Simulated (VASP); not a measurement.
# Dynamics of NiGe at finite temperature

What do the atoms of NiGe do when heated? The start is a cell from a database of measured crystal structures.

Program: VASP 6.6.1. Level of theory: PBE, spin-polarised from a ferromagnetic start; plane waves and PAW (Ge, Ni). Results are calculated unless marked as measured.

Report form: the programs' logs are mostly left out.

## Step 1: The structure

Symmetry: Pnma, No. 62, orthorhombic system. Conventional cell: a = 5.381 Å, b = 3.428 Å, c = 5.811 Å, α = 90.00°, β = 90.00°, γ = 90.00°. Nearest to Ge lie 6 Ni at 2.33 to 2.49 Å. Nearest to Ni lie 6 Ge at 2.33 to 2.49 Å. Farther neighbours are not listed.

## Step 2: Relax the host

First cell and atoms are relaxed at a raised cutoff, so that later runs start from this functional's own cell.

INCAR

```
SYSTEM = NiGe
PREC = Accurate
ENCUT = 360
EDIFF = 1E-06
NELM = 120
ISMEAR = 0
SIGMA = 0.1
LREAL = .FALSE.
ALGO = Normal
GGA = PE
NBANDS = 43
ISPIN = 2
MAGMOM = 0 0 0 0 1 1 1 1
LASPH = .TRUE.
LMAXMIX = 4
LORBIT = 11
LWAVE = .FALSE.
LCHARG = .FALSE.
KPAR = 4
IBRION = 2
NSW = 40
ISIF = 3
EDIFFG = -0.02
POTIM = 0.4
```

POSCAR

```
NiGe
1.0
    5.3810000000      0.0000000000      0.0000000000
    0.0000000000      3.4280000000      0.0000000000
    0.0000000000      0.0000000000      5.8110000000
Ge Ni
4 4
Direct
    0.3120000000      0.7500000000      0.9170000000
    0.6880000000      0.2500000000      0.0830000000
    0.1880000000      0.2500000000      0.4170000000
    0.8120000000      0.7500000000      0.5830000000
    0.4950000000      0.7500000000      0.3100000000
    0.5050000000      0.2500000000      0.6900000000
    0.0050000000      0.2500000000      0.8100000000
    0.9950000000      0.7500000000      0.1900000000
```

KPOINTS

```
Automatic mesh
0
Gamma
4 6 4
0 0 0
```

Potentials, in the order of the species: Ge and Ni (PBE family, release 64).

On the command line:

```sh
mpirun -np 4 vasp_std
```

It took 3.2 min on 4 MPI ranks of Intel Xeon Platinum 8259CL at 2.50GHz (Skylake/Cascade Lake), shared host; peak memory 1.1 GiB; 13 min of CPU time.

The moments of the start collapse, so the state is non-magnetic; other starts or orders were not tried. The k-mesh is coarse for a metal. The data set Ge keeps the semicore shell frozen, which is cheaper and a little less accurate. The run keeps the 8 symmetry operations of its start, so it cannot find a distortion of lower symmetry.

Relaxation path:

| step | energy less that of the first step (eV) | largest force (eV/Å) | pressure (GPa) | volume (Å³) |
| --- | --- | --- | --- | --- |
| 1 | 0.0000 | 0.1495 | 3.95 | 107.19 |
| 2 | -0.0315 | 0.0956 | -1.71 | 111.34 |
| 3 | -0.0380 | 0.1024 | -0.18 | 110.09 |
| 4 | -0.0408 | 0.0629 | -0.06 | 110.01 |
| 5 | -0.0424 | 0.0248 | 0.07 | 109.91 |
| 6 | -0.0424 | 0.0248 | 0.10 | 109.90 |
| 7 | -0.0426 | 0.0169 | -0.06 | 110.01 |

| conventional cell, symmetrised | before | after | change |
| --- | --- | --- | --- |
| a (Å) | 5.381 | 5.463 | +1.5 % |
| b (Å) | 3.428 | 3.427 | -0.0 % |
| c (Å) | 5.811 | 5.876 | +1.1 % |
| volume (Å³/atom) | 13.40 | 13.75 | +2.6 % |

The atoms that moved most (Å, as changes of fractional coordinates times the final cell):

| atom | dx | dy | dz | length |
| --- | --- | --- | --- | --- |
| Ge4 | -0.009 | 0.000 | 0.011 | 0.014 |
| Ge2 | 0.009 | 0.000 | 0.011 | 0.014 |
| Ge1 | -0.009 | 0.000 | -0.011 | 0.014 |
| Ge3 | 0.009 | 0.000 | -0.011 | 0.014 |

Final coordinates:

```xyz
8
Lattice="5.4626 0.0000 0.0000 0.0000 3.4274 0.0000 0.0000 0.0000 5.8760" Properties=species:S:1:pos:R:3 pbc="T T T"
Ge    1.6954    2.5706    5.3776
Ge    3.7672    0.8569    0.4984
Ge    1.0359    0.8569    2.4396
Ge    4.4267    2.5706    3.4364
Ni    2.7014    2.5706    1.8248
Ni    2.7612    0.8569    4.0512
Ni    0.0299    0.8569    4.7628
Ni    5.4328    2.5706    1.1132
```

This step gave:

- electronic cycles: 59
- electrons: 56
- free energy (TOTEN): -42.42 eV
- energy at zero smearing: -42.41 eV
- Fermi energy: 7.626 eV
- metallic: yes

The spin moment in the PAW sphere vanishes on all atoms.

The run ended after 7 ionic steps, 0.043 eV below its first step, once forces and stress met EDIFFG = -0.02.

## Step 3: Molecular dynamics

System of this step: NiGe. It takes space group Pnma (No. 62, orthorhombic). The conventional cell has a = 5.463 Å, b = 3.427 Å, c = 5.876 Å, α = 90.00°, β = 90.00°, γ = 90.00°. Nearest to Ge lie 6 Ni at 2.36 to 2.53 Å. Nearest to Ni lie 6 Ge at 2.36 to 2.53 Å. Farther neighbours are not listed.

Few k-points, a looser threshold and, at fixed cell, a modest cutoff make many steps affordable, at some cost in the accuracy of forces and more in that of pressure. The electronic smearing is set to the highest ionic temperature of the stage, and to no less than 300 K.

INCAR

```
SYSTEM = NiGe
PREC = Normal
ENCUT = 230
EDIFF = 1E-04
NELM = 120
ISMEAR = -1
SIGMA = 0.0431
LREAL = Auto
ALGO = Fast
GGA = PE
NBANDS = 136
ISPIN = 2
MAGMOM = 0 0 0 0 0 0 0 0 0 0 0 0 0 0 0 0 1 1 1 1 1 1 1 1 1 1 1 1 1 1 1 1
LASPH = .TRUE.
LMAXMIX = 4
LWAVE = .FALSE.
LCHARG = .FALSE.
KPAR = 4
IBRION = 0
NSW = 210
POTIM = 2
TEBEG = 500
TEEND = 500
ISYM = 0
ISIF = 2
NELMIN = 4
MAXMIX = 40
NBLOCK = 1
RANDOM_SEED = 13880 0 0
NWRITE = 1
MDALGO = 2
SMASS = 1
```

POSCAR

```
NiGe
1.0
   -5.4626388279      3.4274225593      5.8759914552
    5.4626388279     -3.4274225593      5.8759914552
    5.4626388279      3.4274225593     -5.8759914552
Ge Ni
16 16
Direct
    0.8325871732      0.6127679348      0.5301807615
    0.3325871732      0.1127679348      0.5301807615
    0.3325871732      0.6127679348      0.0301807616
    0.8325871732      0.1127679347      0.0301807615
    0.1674128268      0.3872320653      0.4698192384
    0.6674128268      0.8872320652      0.4698192384
    0.6674128268      0.3872320653      0.9698192384
    0.1674128268      0.8872320652      0.9698192384
    0.3325871732      0.3024064116      0.2198192384
    0.8325871732      0.8024064117      0.2198192384
    0.8325871732      0.3024064116      0.7198192384
    0.3325871732      0.8024064117      0.7198192384
    0.6674128268      0.6975935884      0.7801807615
    0.1674128268      0.1975935884      0.7801807615
    0.1674128268      0.6975935884      0.2801807615
    0.6674128268      0.1975935884      0.2801807615
    0.5302781731      0.4025438652      0.6222656920
    0.0302781732      0.9025438652      0.6222656920
    0.0302781732      0.4025438652      0.1222656920
    0.5302781732      0.9025438652      0.1222656920
    0.4697218268      0.5974561348      0.3777343080
    0.9697218269      0.0974561349      0.3777343080
    0.9697218268      0.5974561348      0.8777343080
    0.4697218268      0.0974561349      0.8777343080
    0.5302781731      0.4080124812      0.1277343080
    0.0302781731      0.9080124812      0.1277343080
    0.0302781731      0.4080124812      0.6277343080
    0.5302781731      0.9080124812      0.6277343080
    0.4697218268      0.5919875188      0.8722656920
    0.9697218268      0.0919875189      0.8722656920
    0.9697218268      0.5919875188      0.3722656920
    0.4697218268      0.0919875189      0.3722656920
```

KPOINTS

```
Automatic mesh
0
Gamma
2 2 2
0 0 0
```

On the command line:

```sh
mpirun -np 4 vasp_std
```

Elapsed: 1.9 h, on 4 MPI ranks; peak memory 2.6 GiB.

The magnetic state follows from one typed start and may not be the lowest.

Rows from the run:

| time (fs) | T (K) | potential (meV/atom) | conserved (meV/atom) |
| --- | --- | --- | --- |
| 2.0 | 500 | 0.0 | 0.00 |
| 30.0 | 168 | 43.5 | 0.07 |
| 58.0 | 308 | 37.4 | 0.05 |
| 86.0 | 501 | 58.7 | 0.06 |
| 114.0 | 700 | 89.7 | 0.06 |
| 142.0 | 799 | 127.1 | 0.06 |
| 170.0 | 650 | 151.4 | 0.19 |
| 198.0 | 870 | 94.7 | 0.26 |
| 224.0 | 495 | 84.4 | 0.41 |
| 252.0 | 457 | 44.3 | 0.43 |
| 280.0 | 301 | 29.1 | 0.49 |
| 308.0 | 235 | 25.0 | 0.50 |
| 336.0 | 232 | 26.0 | 0.52 |
| 364.0 | 278 | 33.4 | 0.54 |
| 392.0 | 509 | 43.0 | 0.53 |
| 420.0 | 574 | 88.4 | 0.58 |

Mean square displacement at the end: Ge 0.025 Å², Ni 0.035 Å².

Positions (Å) and forces (eV/Å) at 420.0 fs:

```xyz
32
Lattice="-5.463 3.427 5.876 5.463 -3.427 5.876 5.463 3.427 -5.876" Properties=species:S:1:pos:R:3:forces:R:3 pbc="T T T"
Ge    1.667    2.575    5.370    0.352    0.555    0.004
Ge    1.748    2.696   -0.444   -0.256   -0.508   -0.488
Ge    1.672   -0.899    5.316    0.870    0.106   -0.117
Ge   -3.886    2.543    5.266    0.340   -0.184    0.630
Ge    3.697    0.672    0.375   -0.454    0.698    1.011
Ge    3.711    0.962    6.475    0.036   -0.942   -0.091
Ge    3.704    4.335    0.410   -0.115    0.010    1.071
Ge    9.164    0.835    0.355    0.021    0.602    1.155
Ge    1.047    0.939    2.610    0.216   -0.938   -0.905
Ge    1.036    0.828    8.218   -0.075    0.745    0.595
Ge    0.952    4.225    2.638    0.399    0.941   -1.058
Ge    6.553    0.833    2.317    0.146   -0.480    0.722
Ge    4.565    2.574    3.339   -0.713   -0.086   -0.066
Ge    4.240    2.590   -2.390    2.254   -0.607    0.838
Ge    4.594   -0.867    3.429   -0.840    0.084   -0.263
Ge   -0.914    2.505    3.429   -0.603    0.516   -0.338
Ni    2.690    2.740    1.887    0.366   -0.719   -0.458
Ni    8.241   -0.779    1.929   -1.423    0.015   -1.449
Ni    2.619   -0.745    2.004    0.408   -0.599   -0.568
Ni    2.600   -0.739    7.741    1.362   -0.998   -0.545
Ni    2.741    1.099    4.130    0.659   -1.282   -0.466
Ni   -2.584    4.207    3.907   -1.058   -0.164    0.881
Ni    2.909    4.271    3.957   -0.447    0.132    0.501
Ni    2.937    4.414   -1.872   -1.728   -0.027    0.038
Ni   -0.028    0.676    4.787    0.668    0.417    0.199
Ni    5.480   -2.668    4.832    0.578    0.830   -0.676
Ni    5.497    0.767   -1.015   -0.175    0.716   -0.459
Ni    5.262    0.902    4.824    1.287   -0.340   -0.153
Ni    5.535    2.464    1.119   -1.253    0.383   -0.646
Ni   -0.111    6.005    1.147    0.778    0.233    0.308
Ni    0.000    2.434    6.820   -0.603    0.452    1.318
Ni    0.098    2.464    1.177   -1.018    0.440   -0.510
```

This step gave:

| Quantity | Value |
| --- | --- |
| electronic cycles | 855 |
| electrons | 224 |
| mean temperature over the second half | 373.3 K |
| mean potential energy over the second half | -5.208 eV/atom |
| drift of conserved energy | 0.8241 meV/atom/ps |

Second half of the stage. The pair distribution g(r) by r; read off at these points:

| r (Å) | Ge-Ge | Ge-Ni | Ni-Ni |
| --- | --- | --- | --- |
| 0.04 | 0 | 0 | 0 |
| 0.21 | 0 | 0 | 0 |
| 0.39 | 0 | 0 | 0 |
| 0.56 | 0 | 0 | 0 |
| 0.64 | 0 | 0 | 0 |
| 0.81 | 0 | 0 | 0 |
| 0.99 | 0 | 0 | 0 |
| 1.16 | 0 | 0 | 0 |
| 1.33 | 0 | 0 | 0 |
| 1.50 | 0 | 0 | 0 |
| 1.67 | 0 | 0 | 0 |
| 1.84 | 0 | 0 | 0 |
| 1.93 | 0 | 0 | 0 |
| 2.10 | 0 | 0 | 0 |
| 2.27 | 0 | 2.16 | 0 |
| 2.44 | 0 | 7.83 | 0 |
| 2.61 | 0.04 | 2.05 | 0.801 |
| 2.79 | 1.69 | 0.106 | 4.59 |
| 2.87 | 2.17 | 0.017 | 3.76 |
| 2.96 | 1.28 | 0 | 0.97 |
| 3.04 | 0.364 | 0 | 0.443 |
| 3.21 | 0.803 | 0 | 0.221 |
| 3.39 | 5.16 | 0.004 | 1.32 |
| 3.56 | 2.80 | 0.227 | 0.685 |
| 3.73 | 0.236 | 0.685 | 0.026 |
| 3.90 | 1.08 | 0.3 | 0.3 |
| 4.07 | 0.325 | 1.61 | 1.18 |
| 4.16 | 0.153 | 2.82 | 0.955 |
| 4.33 | 0 | 1.35 | 4.26 |
| 4.50 | 0.095 | 0.322 | 2.67 |
| 4.67 | 0.915 | 0.382 | 0.288 |
| 4.76 | 2.39 | 0.484 | 0.081 |
| 4.84 | 1.93 | 1.05 | 0.004 |
| 5.01 | 0.167 | 2.23 | 0 |
| 5.19 | 0.047 | 0.593 | 0.014 |
| 5.36 | 0.353 | 1.53 | 0.372 |
| 5.44 | 0.988 | 1.35 | 0.736 |
| 5.61 | 1.27 | 0.953 | 0.726 |
| 5.79 | 1.86 | 1.36 | 0.812 |
| 5.87 | 3.31 | 0.661 | 1.30 |
| 5.96 | 3.01 | 0.394 | 0.784 |

Beyond half the shortest lattice vector, 3.4 Å, g(r) counts periodic images.

From every step, with the plain mean of all displacements taken off; figures from the saved frames alone differ a little. Mean square displacement against time:

| time (fs) | Ge (Å²) | Ni (Å²) |
| --- | --- | --- |
| 10 | 0.00155 | 0.0022 |
| 20 | 0.00525 | 0.0074 |
| 30 | 0.00945 | 0.0130 |
| 40 | 0.0127 | 0.0167 |
| 50 | 0.0148 | 0.0174 |
| 60 | 0.0167 | 0.0161 |
| 70 | 0.0198 | 0.0151 |
| 80 | 0.0243 | 0.0156 |
| 90 | 0.0295 | 0.0178 |
| 100 | 0.0343 | 0.0210 |
| 110 | 0.0387 | 0.0251 |
| 120 | 0.0432 | 0.0303 |
| 130 | 0.0487 | 0.037 |
| 140 | 0.055 | 0.0446 |
| 150 | 0.0597 | 0.0512 |
| 160 | 0.0606 | 0.0549 |
| 170 | 0.0565 | 0.0546 |
| 180 | 0.0488 | 0.051 |
| 190 | 0.0406 | 0.0461 |
| 200 | 0.0341 | 0.0416 |
| 210 | 0.0295 | 0.0374 |
| 220 | 0.0257 | 0.0326 |
| 230 | 0.0220 | 0.0267 |
| 240 | 0.0180 | 0.0201 |
| 250 | 0.0142 | 0.0141 |
| 260 | 0.0112 | 0.01 |
| 270 | 0.0092 | 0.008 |
| 280 | 0.0082 | 0.0075 |
| 290 | 0.00755 | 0.0075 |
| 300 | 0.00695 | 0.00755 |
| 310 | 0.00645 | 0.00765 |
| 320 | 0.0063 | 0.0082 |
| 330 | 0.0068 | 0.009 |
| 340 | 0.0078 | 0.0098 |
| 350 | 0.0092 | 0.01 |
| 360 | 0.0106 | 0.00960 |
| 370 | 0.012 | 0.00935 |
| 380 | 0.0135 | 0.0104 |
| 390 | 0.0156 | 0.0138 |
| 400 | 0.0184 | 0.02 |
| 410 | 0.0219 | 0.0281 |

## Step 4: Molecular dynamics, bad settings

INCAR

```
SYSTEM = NiGe
PREC = Normal
ENCUT = 230
EDIFF = 1E-04
NELM = 60
ISMEAR = -1
SIGMA = 0.0431
LREAL = Auto
ALGO = Fast
GGA = PE
NBANDS = 136
ISPIN = 2
MAGMOM = 0 0 0 0 0 0 0 0 0 0 0 0 0 0 0 0 1 1 1 1 1 1 1 1 1 1 1 1 1 1 1 1
LASPH = .TRUE.
LMAXMIX = 4
LWAVE = .FALSE.
LCHARG = .FALSE.
KPAR = 4
IBRION = 0
NSW = 30
POTIM = 16
TEBEG = 600
MDALGO = 1
ANDERSEN_PROB = 0
ISYM = 0
NWRITE = 1
```

POSCAR is that of step 3.

KPOINTS is that of step 3.

On the command line:

```sh
mpirun -np 4 vasp_std
```

It took 6.8 min on 4 MPI ranks; peak memory 2.5 GiB.

The run had not converged when it was stopped at its time limit. The fault in the input: time step far too long.

## Step 5: What came out

* stage 1 (nose, 500 to 500 K): mean temperature over the second half 373 K

In words: Over the second half of the last stage the temperature averages 373 K, against a target of 500 K at its end. The stage lasts 418 fs, and over its second half the mean square displacements average 0.013 Å² for Ge and 0.015 Å² for Ni. In the last stage all atoms vibrate about fixed places. The run is short and the cell small, so averages carry sampling noise and a crystal can overheat past its melting point. Pair distances beyond half the cell's width count periodic images.

[Lines on the potential files, build, host, timing and source positions are cut from VASP's logs without a mark.]

[Logs are printed without paths, hosts, clocks, repeated set-up lines and the standing remarks that a program may print on its own settings, such as how far it seeks lower states.]

[Hosts, paths, dates, database ids (printed as entryN), source tags and the programs' standing remarks are cut or masked in the printed files.]

[Runs that stopped without an error message from VASP are left out.]
